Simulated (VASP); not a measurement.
# Settings for Sc: energy at fixed spin moment

Sc, P6_3/mmc (no. 194), 2 atoms in the cell. R2SCAN, fixed spin moment; PAW potentials Sc_sv (PBE set). VASP 6.6.1.

Wanted: energies at fixed moments within 2 meV/atom; moment left free within 0.06 muB per cell.

POSCAR:
```
Sc
1.0
    3.3090000000      0.0000000000      0.0000000000
   -1.6545000000      2.8656780611      0.0000000000
    0.0000000000      0.0000000000      5.2733000000
Sc
2
Direct
    0.6666666667      0.3333333333      0.7500000000
    0.3333333333      0.6666666667      0.2500000000
```

The series start from Electronic algorithm: Normal; Cutoff (eV): 400; Smearing: MP 0.1; k-point spacing (1/Å): 0.24. Each series keeps the choices made before it, and each single choice may use up half of a tolerance. Times cover all steps of a run.

## Electronic algorithm

| Electronic algorithm | Energies at fixed moments, largest deviation (meV/atom) | Moment left free (muB per cell) | Time (s) |
|---|---|---|---|
| Normal | 0.0 | 1.304 | 358 |
| Fast | 0.0 | 1.304 | 512 |

Chosen: Normal; no other choice that stays within half of the tolerance saves 30 % of the time.

## Cutoff (eV)

| Cutoff (eV) | Energies at fixed moments, largest deviation (meV/atom) | Moment left free (muB per cell) | Time (s) |
|---|---|---|---|
| 300 | 1.4 | 1.303 | 344 |
| 350 | 0.9 | 1.303 | 324 |
| 400 | 0.7 | 1.304 | 358 |
| 450 | 0.6 | 1.304 | 361 |
| 520 | 0.3 | 1.304 | 646 |
| 600 (reference) | 0.0 | 1.305 | 671 |

Chosen: 350, the loosest value from which every tighter one stays within half of the tolerance.

## Smearing

| Smearing | Energies at fixed moments, largest deviation (meV/atom) | Moment left free (muB per cell) | Time (s) |
|---|---|---|---|
| MP 0.2 | 1.6 | 1.319 | 331 |
| MP 0.1 | 2.7 | 1.303 | 324 |
| MP 0.05 | 1.9 | 1.312 | 310 |
| tetrahedron (reference) | 0.0 | 1.373 | 366 |

Chosen: tetrahedron; the one before it in the list is off by more than half of the tolerance.

## k-point spacing (1/Å)

| k-point spacing (1/Å) | Energies at fixed moments, largest deviation (meV/atom) | Moment left free (muB per cell) | Time (s) |
|---|---|---|---|
| 0.4 | 10.4 | 1.452 | 191 |
| 0.3 | 4.9 | 1.377 | 254 |
| 0.24 | 1.5 | 1.373 | 366 |
| 0.19 | 0.9 | 1.374 | 590 |
| 0.15 | 0.2 | 1.368 | 923 |
| 0.12 (reference) | 0.0 | 1.365 | 1538 |

Chosen: 0.19.

A joint check of all choices isn't shown.

## The input

INCAR.step1:
```
SYSTEM = Sc
ALGO = Normal
EDIFF = 1E-7
ENCUT = 350
ISIF = 2
ISMEAR = -5
ISPIN = 2
LASPH = .TRUE.
LCHARG = .FALSE.
LMAXMIX = 4
LMIXTAU = .TRUE.
LORBIT = 11
LREAL = .FALSE.
LWAVE = .FALSE.
MAGMOM = 0 0
METAGGA = R2SCAN
NELM = 200
NUPDOWN = 0.0
PREC = Accurate
SIGMA = 0.05
```

INCAR.step2, as INCAR.step1 but for:
```
- MAGMOM = 0 0
- NUPDOWN = 0.0
+ MAGMOM = 0.208 0.208
+ NUPDOWN = 0.42
```

INCAR.step3 to INCAR.step6 change the same tags again: MAGMOM = 0.416 0.416, 0.624 0.624, 0.832 0.832, 1.04 1.04; NUPDOWN = 0.83, 1.25, 1.66, 2.08.

INCAR.step7, as INCAR.step6 but for:
```
- NUPDOWN = 2.08
```

KPOINTS:
```
Automatic mesh
0
Gamma
  12 12 7
  0 0 0
```

Commands (each step's output is kept before the next begins):
```
cat potpaw_PBE.64/Sc_sv/POTCAR > POTCAR
cp INCAR.step1 INCAR
mpirun -np 4 vasp_std > vasp.out
rm WAVECAR CHG
cp INCAR.step2 INCAR
mpirun -np 4 vasp_std > vasp.out
rm WAVECAR CHG
cp INCAR.step3 INCAR
mpirun -np 4 vasp_std > vasp.out
rm WAVECAR CHG
cp INCAR.step4 INCAR
mpirun -np 4 vasp_std > vasp.out
rm WAVECAR CHG
cp INCAR.step5 INCAR
mpirun -np 4 vasp_std > vasp.out
rm WAVECAR CHG
cp INCAR.step6 INCAR
mpirun -np 4 vasp_std > vasp.out
rm WAVECAR CHG
cp INCAR.step7 INCAR
mpirun -np 4 vasp_std > vasp.out
```

Limits: Only the total moment is fixed, so points can lie on different arrangements of the site moments; smearing was compared on the starting mesh, so part of its differences there is mesh error.

The chosen input took VASP 6.6.1 590 s on 4 cores (Intel Xeon Platinum 8259CL @ 2.50GHz (Skylake/Cascade Lake)), a shared host.

## An input that fails: moment fixed beyond the electrons at hand

It ran out of time.

Changes against the starting input:
```
(step 2)
- NELM = 200
- NUPDOWN = 0.42
+ NELM = 50
+ NUPDOWN = 40
```
